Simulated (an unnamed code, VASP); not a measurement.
# Be2C: VASP beside the unnamed code, part 2 of 2

One calculation is typed for both programs; each brings its own data sets and cutoff. How far apart do they land?  The cell comes out of the VASP series on this material, whose earlier steps may have relaxed, scaled or displaced it; both programs get it as it stands.

VASP 6.6.1 and the unnamed code.

So far: The structure; VASP: zone-centre phonons, LDA.

## 2. VASP: zone-centre phonons, LDA (continued)

Level of this step: LDA; plane waves and PAW (Be, C) (VASP).

Numbers of over 12 decimals in the logs are rounded to 6 here.

Parts of OUTCAR (step 2):

```text
ion  position               nearest neighbor table
   1  0.250  0.250  0.250-   3 1.87   3 1.87   3 1.87   3 1.87   2 2.17   2 2.17   2 2.17   2 2.17
                             2 2.17   2 2.17
   2  0.750  0.750  0.750-   3 1.87   3 1.87   3 1.87   3 1.87   1 2.17   1 2.17   1 2.17   1 2.17
                             1 2.17   1 2.17
   3  0.000  0.000  0.000-   2 1.87   2 1.87   2 1.87   1 1.87   2 1.87   1 1.87   1 1.87   1 1.87

  LATTYP: Found a face centered cubic cell.
 ALAT       =     4.3300000000

 Subroutine GETGRP returns: Found 48 space group operations
 (whereof 48 operations were pure point group operations)

The static configuration has the point symmetry O_h .

 Found    145 irreducible k-points:

   k-points           NKPTS =    145   k-points in BZ     NKDIM =    145   number of bands    NBANDS=     10

   dimension x,y,z NGX =    24 NGY =   24 NGZ =   24
   dimension x,y,z NGXF=    48 NGYF=   48 NGZF=   48

   ENCUT  =  520.0 eV  38.22 Ry    6.18 a.u.   5.69  5.69  5.69*2*pi/ulx,y,z

   NELECT =       8.0000    total number of electrons

 k-points in reciprocal lattice and weights: Automatic mesh
   0.00000000  0.00000000  0.00000000       0.000
   0.06250000  0.00000000  0.00000000       0.002
   0.12500000  0.00000000  0.00000000       0.002
   0.18750000  0.00000000  0.00000000       0.002
   0.25000000  0.00000000  0.00000000       0.002
   0.31250000  0.00000000  0.00000000       0.002
   0.37500000  0.00000000  0.00000000       0.002
   0.43750000  0.00000000  0.00000000       0.002
   0.50000000  0.00000000  0.00000000       0.001
[...]
-0.31250000  0.50000000  0.18750000       0.003
  -0.25000000  0.50000000  0.25000000       0.001

 average (electrostatic) potential at core
       1 -29.1996       2 -29.1996       3 -50.4326

  Total       -1.0230095     -1.0230095     -1.0230095      0.0000000      0.0000000     -0.0000000
  in kB      -80.7581887    -80.7581887    -80.7581887      0.0000000      0.0000000     -0.0000000
  external PRESSURE =     -80.7581887 kB  Pullay stress =       0.0000000 kB

  energy-cutoff  :      520.00
  volume of cell :       20.30
      direct lattice vectors                 reciprocal lattice vectors
     0.000000000  2.165000000  2.165000000    -0.230946882  0.230946882  0.230946882
     2.165000000  0.000000000  2.165000000     0.230946882 -0.230946882  0.230946882
     2.165000000  2.165000000  0.000000000     0.230946882  0.230946882 -0.230946882

 POSITION                                       TOTAL-FORCE (eV/Angst)
 -----------------------------------------------------------------------------------
      1.08250      1.08250      1.08250         0.000000      0.000000      0.000000
      3.24750      3.24750      3.24750        -0.000000     -0.000000     -0.000000
      0.00000      0.00000      0.00000         0.000000      0.000000      0.000000
 -----------------------------------------------------------------------------------
    total drift:                               -0.000000     -0.000000      0.000000

 MACROSCOPIC STATIC DIELECTRIC TENSOR (including local field effects in DFT)
 ------------------------------------------------------
           6.945873    -0.000000    -0.000000
           0.000000     6.945873     0.000000
          -0.000000     0.000000     6.945873
 ------------------------------------------------------

 PIEZOELECTRIC TENSOR (including local field effects)  for field in x, y, z        (C/m^2)
          XX          YY          ZZ          XY          YZ          ZX
  --------------------------------------------------------------------------------
  x     0.00000     0.00000     0.00000     0.00000     0.00000     0.00000
  y     0.00000     0.00000     0.00000     0.00000     0.00000     0.00000
  z     0.00000     0.00000     0.00000     0.00000     0.00000     0.00000

 BORN EFFECTIVE CHARGES (including local field effects) (in |e|, cummulative output)
 ---------------------------------------------------------------------------------
 ion    1
    1     1.53963     0.00000     0.00000
    2    -0.00000     1.53963     0.00000
    3    -0.00000     0.00000     1.53963
 ion    2
    1     1.53963     0.00000     0.00000
    2    -0.00000     1.53963    -0.00000
    3     0.00000     0.00000     1.53963
 ion    3
    1    -3.07927     0.00000    -0.00000
    2     0.00000    -3.07927    -0.00000
    3     0.00000     0.00000    -3.07927

 Eigenvectors and eigenvalues of the dynamical matrix
 ----------------------------------------------------

   1 f  =   20.558965 THz   129.175789 2PiTHz  685.773269 cm-1    85.025011 meV
             X         Y         Z           dx          dy          dz
      1.082500  1.082500  1.082500     0.707107    0.000000   -0.000000
      3.247500  3.247500  3.247500    -0.707107   -0.000000    0.000000
      0.000000  0.000000  0.000000    -0.000000   -0.000000    0.000000

   2 f  =   20.558965 THz   129.175789 2PiTHz  685.773269 cm-1    85.025011 meV
             X         Y         Z           dx          dy          dz
      1.082500  1.082500  1.082500     0.000000   -0.707107    0.000000
      3.247500  3.247500  3.247500    -0.000000    0.707107   -0.000000
      0.000000  0.000000  0.000000    -0.000000    0.000000    0.000000

   3 f  =   20.558965 THz   129.175789 2PiTHz  685.773269 cm-1    85.025011 meV
             X         Y         Z           dx          dy          dz
      1.082500  1.082500  1.082500     0.000000   -0.000000   -0.707107
      3.247500  3.247500  3.247500     0.000000    0.000000    0.707107
      0.000000  0.000000  0.000000    -0.000000    0.000000   -0.000000

   4 f  =   18.660020 THz   117.244363 2PiTHz  622.431267 cm-1    77.171607 meV
             X         Y         Z           dx          dy          dz
      1.082500  1.082500  1.082500     0.425694    0.136846    0.006634
      3.247500  3.247500  3.247500     0.425694    0.136846    0.006634
      0.000000  0.000000  0.000000    -0.737366   -0.237037   -0.011492

   5 f  =   18.660020 THz   117.244363 2PiTHz  622.431267 cm-1    77.171607 meV
             X         Y         Z           dx          dy          dz
      1.082500  1.082500  1.082500    -0.001081    0.025009   -0.446497
      3.247500  3.247500  3.247500    -0.001081    0.025009   -0.446497
      0.000000  0.000000  0.000000     0.001873   -0.043320    0.773400

   6 f  =   18.660020 THz   117.244363 2PiTHz  622.431267 cm-1    77.171607 meV
             X         Y         Z           dx          dy          dz
      1.082500  1.082500  1.082500     0.137002   -0.425011   -0.024138
      3.247500  3.247500  3.247500     0.137002   -0.425011   -0.024138
      0.000000  0.000000  0.000000    -0.237308    0.736182    0.041810

   7 f/i=    0.001882 THz     0.011827 2PiTHz    0.062788 cm-1     0.007785 meV
             X         Y         Z           dx          dy          dz
      1.082500  1.082500  1.082500    -0.546461   -0.036950   -0.005359
      3.247500  3.247500  3.247500    -0.546461   -0.036950   -0.005359
      0.000000  0.000000  0.000000    -0.630963   -0.042663   -0.006188

   8 f/i=    0.001882 THz     0.011827 2PiTHz    0.062788 cm-1     0.007785 meV
             X         Y         Z           dx          dy          dz
      1.082500  1.082500  1.082500     0.006722   -0.020027   -0.547328
      3.247500  3.247500  3.247500     0.006722   -0.020027   -0.547328
      0.000000  0.000000  0.000000     0.007761   -0.023124   -0.631963

   9 f/i=    0.001882 THz     0.011827 2PiTHz    0.062788 cm-1     0.007785 meV
             X         Y         Z           dx          dy          dz
      1.082500  1.082500  1.082500     0.036726   -0.546120    0.020434
      3.247500  3.247500  3.247500     0.036726   -0.546120    0.020434
      0.000000  0.000000  0.000000     0.042405   -0.630569    0.023593

 MACROSCOPIC STATIC DIELECTRIC TENSOR IONIC CONTRIBUTION
 ------------------------------------------------------
           8.232351    -0.000000     0.000000
          -0.000000     8.232351    -0.000000
           0.000000    -0.000000     8.232351
 ------------------------------------------------------

 ELASTIC MODULI CONTR FROM IONIC RELAXATION (kBar)
 Direction    XX          YY          ZZ          XY          YZ          ZX
 --------------------------------------------------------------------------------
 XX          -0.0000     -0.0000     -0.0000      0.0000      0.0000      0.0000
 YY          -0.0000     -0.0000     -0.0000      0.0000      0.0000      0.0000
 ZZ          -0.0000     -0.0000     -0.0000      0.0000      0.0000      0.0000
 XY           0.0000      0.0000      0.0000    -56.8332      0.0000     -0.0000
 YZ           0.0000      0.0000      0.0000      0.0000    -56.8332      0.0000
 ZX           0.0000      0.0000      0.0000     -0.0000      0.0000    -56.8332
 --------------------------------------------------------------------------------

 PIEZOELECTRIC TENSOR IONIC CONTR  for field in x, y, z        (C/m^2)
          XX          YY          ZZ          XY          YZ          ZX
  --------------------------------------------------------------------------------
  x    -0.00000    -0.00000    -0.00000    -0.00000     0.00000    -0.00000
  y    -0.00000    -0.00000    -0.00000     0.00000     0.00000     0.00000
  z    -0.00000    -0.00000    -0.00000     0.00000    -0.00000    -0.00000
```

## 3. The unnamed code: zone-centre phonons, LDA

The unnamed code runs on its default PAW (the set named soft_2) files.

The same cell, functional (in two slightly different forms) and mesh now go to the unnamed code, which takes its cutoff from its data sets.

input.yaml reads:

```yaml
crystal:
  lattice:
    - [0.0, 2.165, 2.165]
    - [2.165, 0.0, 2.165]
    - [2.165, 2.165, 0.0]
  atoms:
    - { symbol: Be, position: [0.25, 0.25, 0.25] }
    - { symbol: Be, position: [0.75, 0.75, 0.75] }
    - { symbol: C, position: [0.0, 0.0, 0.0] }
hamiltonian:
  xc: lda
  pseudopotentials: { kind: paw }
kpoints:
  mp_grid: { grid: [16, 16, 16] }
scf:
  occupations: { method: fixed }
phonons:
  method: dfpt
  qpoints: [[0, 0, 0]]
  dielectric: true
  rigid_motions: translations
```

Command:

```bash
$ dft run input.yaml --threads 4 --pin off --max-ram 9216MiB --backend cpu --events-out ev --progress --plain --runs-dir out
```

What it wrote:

```text
Engine: dft, x86_64-unknown-linux-gnu
Pseudopotentials: kind: paw
Pseudopotential: Be, paw, valence charge 2, recommended cutoff 420 eV (normal), Be.paw
Pseudopotential: C, paw, valence charge 4, recommended cutoff 420 eV (normal), C.paw
Functional definition: SPW92
  exchange = slater_x
  correlation = pw_c
Crystal: 3 atoms, lattice volume = 20.296 Å³
Basis set: ecut = 420 eV, 411 PW (Γ), exchange–correlation on 48×48×48 points (8 copies of the dense FFT grid, shifted against one another)
Bands: 8, of which v1, the nominal top of the filled ones, is band 4 counted from 1 (3 counted from 0)
Symmetry: 48 space group operations
k-points: 621 of 4096 (irreducible under 4 space group operations, time reversal used)
Non-local potential: Be, projectors of the file, l = 0: 2, l = 1: 2, l = 2: 1
Non-local potential: C, projectors of the file, l = 0: 2, l = 1: 2, l = 2: 1
PAW form: soft (Blöchl's): semilocal exchange-correlation on the pseudo side does not see the compensation charge
PAW frozen core: Be, regenerated for the run's functional, and the local potential with it (the file was generated under x = pbe(κ = 0.804, μ = 0.219515), c = pbe(β = 0.066725))
PAW frozen core: C, regenerated for the run's functional, and the local potential with it (the file was generated under x = pbe(κ = 0.804, μ = 0.219515), c = pbe(β = 0.066725))
PAW one-centre angular grid: Be, 110 points (default); XC on 64 Gauss nodes
PAW one-centre angular grid: C, 110 points (default); XC on 64 Gauss nodes
Initial density: superposition of atomic densities (neutral atoms: chi_scale 0, normalization atom), corrected by the library's trained network
Initial wavefunctions: pseudopotential atomic-orbital guess
Functional: x = slater, c = lda
SCF iter   1: F=—  HF=-420.334287 eV  |F-HF|=—  |Δ(HF+E_count)|=         —  Δρ=4.48e-3  dr2=2.50e-3  ethr=1.77e-3  ⟨swp⟩=4.5  Hψ=33777  notcnv=0  defer=758
preconditioner: auto → none  [insulator: Δε(μ)=1.161 eV  Ē_g=13.787 eV  n_scr=0 (ndim 8)  ℏωp=23.3 eV  f_vac=0.000  ε∞_Penn≈3.9]
SCF iter   2: F=—  HF=-420.333274 eV  |F-HF|=—  |Δ(HF+E_count)|=   1.01e-3  Δρ=2.24e-3  dr2=3.82e-4  ethr=3.13e-5  ⟨swp⟩=2.0  Hψ=11005  notcnv=0  defer=1228
SCF iter   3: F=—  HF=-420.333077 eV  |F-HF|=—  |Δ(HF+E_count)|=   1.96e-4  Δρ=6.20e-4  dr2=6.96e-5  ethr=4.78e-6  ⟨swp⟩=2.9  Hψ=8043  notcnv=0  defer=1207
SCF iter   4: F=—  HF=-420.333048 eV  |F-HF|=—  |Δ(HF+E_count)|=   2.97e-5  Δρ=2.50e-5  dr2=7.89e-8  ethr=8.70e-7  ⟨swp⟩=2.4  Hψ=6984  notcnv=0  defer=1
SCF iter   5: F=—  HF=-420.333048 eV  |F-HF|=—  |Δ(HF+E_count)|=   3.75e-7  Δρ=6.65e-6  dr2=7.35e-9  ethr=9.86e-10  ⟨swp⟩=2.0  Hψ=7203  notcnv=0
SCF iter   6: F=—  HF=-420.333048 eV  |F-HF|=—  |Δ(HF+E_count)|=   2.78e-9  Δρ=9.04e-7  dr2=1.31e-10  ethr=9.18e-11  ⟨swp⟩=2.5  Hψ=7021  notcnv=0
SCF iter   7: F=-420.333048 eV  HF=-420.333048 eV  |F-HF|=1.14e-13  |Δ(HF+E_count)|=  3.47e-11  Δρ=4.01e-8  dr2=1.69e-13  ethr=1.25e-12  ⟨swp⟩=5.8  Hψ=23338  notcnv=0
SCF 1 converged in 7 iterations: F = -420.333048 eV  dr2 = 1.69e-13
  greatest PAW one-centre occupation: 0.614 electrons in one spin orbital (limit 2), on the C atom at site 2 (counted from 0), in its partial waves of l = 0
DFPT response loops at Γ: preconditioner auto → none (the input reference at scf.mixing.eps_inf says where Resta's filter doesn't serve); β = 0.50; Broyden in place of MSR1
SCF converged after 7 iterations
Free energy (F): -420.333048 eV
Harris-Foulkes:  -420.333048 eV  (|F-HF|=1.14e-13)
Internal energy: -420.333048 eV  (E = F + TS)
E sigma→0 (E₀):  -420.333048 eV
Fermi energy:    9.355016 eV
--- Per-component energies (eV) ---
  E_band       = 23.776490
  E_kinetic    = 135.629488
  E_local      = -89.224885  (includes V_loc(G=0)·N_el)
  E_nonlocal   = 36.770255
  E_hartree    = 27.310681
  E_xc         = -88.765505
  E_vxc        = -103.353238  (∫ρ·V_xc dr)
  E_paw        = -202.044113  (= ΣΔE_a)
  E_vpaw       = -10.666505  (= ΣTr[D̂ρ^β])
  E_aug_tail   = 0.000009  (compensation charges beyond the density's cutoff)
  E_ewald      = -240.132385
  E_core_change = 0.123407  (= ΣΔE_core)
  E_smearing   = -0.000000  (= −TS)
  E_closure    = -0.000000  (closes the sum)
  Σ components = -420.333048   (vs F -420.333048, Δ=0.00e0)
--- Band table (eV; the first three rows and the last of 621) ---
  k-point 0: bands = ["-5.5069", "9.3550", "9.3550", "9.3550", "13.3844", "13.3844", "13.3844", "16.2031"]
  k-point 1: bands = ["-5.4451", "8.7652", "9.2239", "9.2239", "13.5739", "13.5739", "13.7976", "16.3349"]
  k-point 2: bands = ["-5.2603", "7.4884", "8.9073", "8.9073", "14.0276", "14.0276", "14.5234", "16.7299"]
  k-point 620: bands = ["-1.5776", "3.0827", "3.4967", "3.4967", "15.0345", "17.4652", "18.8561", "18.8561"]
--- Phonons (Γ-DFPT): 2 representative perturbations + reference, on 621 of 4096 k-points (Σ response iterations 5) ---
  k mesh reduced under 4 symmetry operations, with k and −k counted as one. Each operation leaves every solved perturbation unchanged. A smaller set is not considered because the run solves the response to a homogeneous field
  ASR residual: 2.680e-5 → 0.000e0 eV/Å²; symmetrization residual: 2.852e-7 eV/Å²
  ASR residual per site (eV/Å²): 5.67e-6 5.67e-6 2.68e-5
  Γ frequencies (cm⁻¹): 0.00 0.00 0.00 623.51 623.51 623.51 685.75 685.75 685.75
  ε∞ (high-frequency dielectric tensor):
        6.938743    -0.000000     0.000000
       -0.000000     6.938743     0.000000
        0.000000     0.000000     6.938743
  ε⁰ (static dielectric tensor: ions relaxed, cell fixed):
       15.144066    -0.000000     0.000000
       -0.000000    15.144066    -0.000000
        0.000000    -0.000000    15.144066
  ε⁰ − ε∞ (ionic part):
        8.205323    -0.000000     0.000000
       -0.000000     8.205323    -0.000000
        0.000000    -0.000000     8.205323
  softest optical mode at Γ: 623.51 cm⁻¹; the repairs (sum rule, projections) moved no ω² at Γ by more than (0.83 cm⁻¹)²
  Born effective charges Z* (e; rows j = field, columns β = displacement):
    site 0:
         1.53976    0.00000    0.00000
        -0.00000    1.53976    0.00000
        -0.00000   -0.00000    1.53976
    site 1:
         1.53976    0.00000    0.00000
        -0.00000    1.53976   -0.00000
        -0.00000   -0.00000    1.53976
    site 2:
        -3.07951   -0.00000   -0.00000
         0.00000   -3.07951    0.00000
         0.00000    0.00000   -3.07951
  Z* charge neutrality: 8.244e-6 e pre-enforcement
  k-mesh period / interband length: 49.0 Å / 2.29 Å = 21.43 at k = (0.0000, 0.0000, 0.0000), direct gap 4.029 eV — 14 or more, which is no proof of convergence
  optical modes at Γ without the LO–TO term, one row a degenerate level:
      ω (cm⁻¹)  modes    IR ((D/Å)²/amu)
        623.51      3            91.0628
        685.75      3             0.0000
  optical modes at Γ + LO–TO along q̂ = [1.0000, 0.0000, 0.0000]:
      ω (cm⁻¹)  modes    IR ((D/Å)²/amu)
        623.51      2            60.7085
        685.75      3             0.0000
        921.13      1            30.3543
  optical modes at Γ + LO–TO along q̂ = [0.0000, 1.0000, 0.0000]:
      ω (cm⁻¹)  modes    IR ((D/Å)²/amu)
        623.51      2            60.7085
        685.75      3             0.0000
        921.13      1            30.3543
  optical modes at Γ + LO–TO along q̂ = [0.0000, 0.0000, 1.0000]:
      ω (cm⁻¹)  modes    IR ((D/Å)²/amu)
        623.51      2            60.7085
        685.75      3             0.0000
        921.13      1            30.3543
--- Phonons (arbitrary-q DFPT): 1 explicit q-point ---
  q = [0, 0, 0] (of the zone-centre solve; hermiticity 4.81e-8, symmetrization 3.44e-9): -0.00 -0.00 -0.00 623.51 623.51 623.51 685.75 685.75 685.75
  sum rule: each row above includes the acoustic sum rule's correction from the zone centre's row sums; it moved no ω² by more than (0.78 cm⁻¹)²
```

It took 6.2 s on 4 threads of Intel Xeon 6975P-C (Granite Rapids), shared host; peak memory 0.74 GiB; 22 s of CPU time.

In the SCF lines HF is the Harris–Foulkes energy and dr2 the Hartree energy of the density residual, in eV; the loop may stop once dr2 is under the threshold and the program's other checks hold. Hψ counts applications of the Hamiltonian.

## 4. Differences

Known differences besides the PAW data sets themselves: the two LDA forms differ slightly; the cutoff is 420 eV in the unnamed code and 520 eV in VASP; the unnamed code makes its cores anew for this functional, VASP keeps those of its LDA data sets. Total energies have different zeros and are not compared.

Compared:

| quantity | unnamed code | VASP | difference |
| --- | --- | --- | --- |
| ε∞ xx | 6.94 | 6.95 | -0.10 % |
| ε∞ yy | 6.94 | 6.95 | -0.10 % |
| ε∞ zz | 6.94 | 6.95 | -0.10 % |
| Born charge of Be1 (mean of the diagonal) (e) | 1.54 | 1.54 | 0.00 |
| Born charge of C3 (mean of the diagonal) (e) | -3.08 | -3.08 | 0.00 |
| mode 4 to 6 (cm⁻¹) | 623.5 | 622.4 | +0.17 % |
| mode 7 to 9 (cm⁻¹) | 685.8 | 685.8 | +0.00 % |

## 5. Outcome

* difference in mode 4 to 6 (zone-centre phonons, LDA): 0.17 %

What this shows: The difference in mode 4 to 6 is 0.17 % (zone-centre phonons, LDA), within the 3 % picked in this series as the mark of a large difference. How closely two codes agree says nothing of how well the functional describes the real material.

[Lines on the potential files, build, host, timing and source positions are cut from VASP's logs without a mark.]

[Logs are printed without paths, hosts, clocks, repeated set-up lines and the standing remarks that a program may print on its own settings, such as how far it seeks lower states.]

[Hosts, paths, dates, database ids (printed as entryN), source tags and the programs' standing remarks are cut or masked in the printed files.]
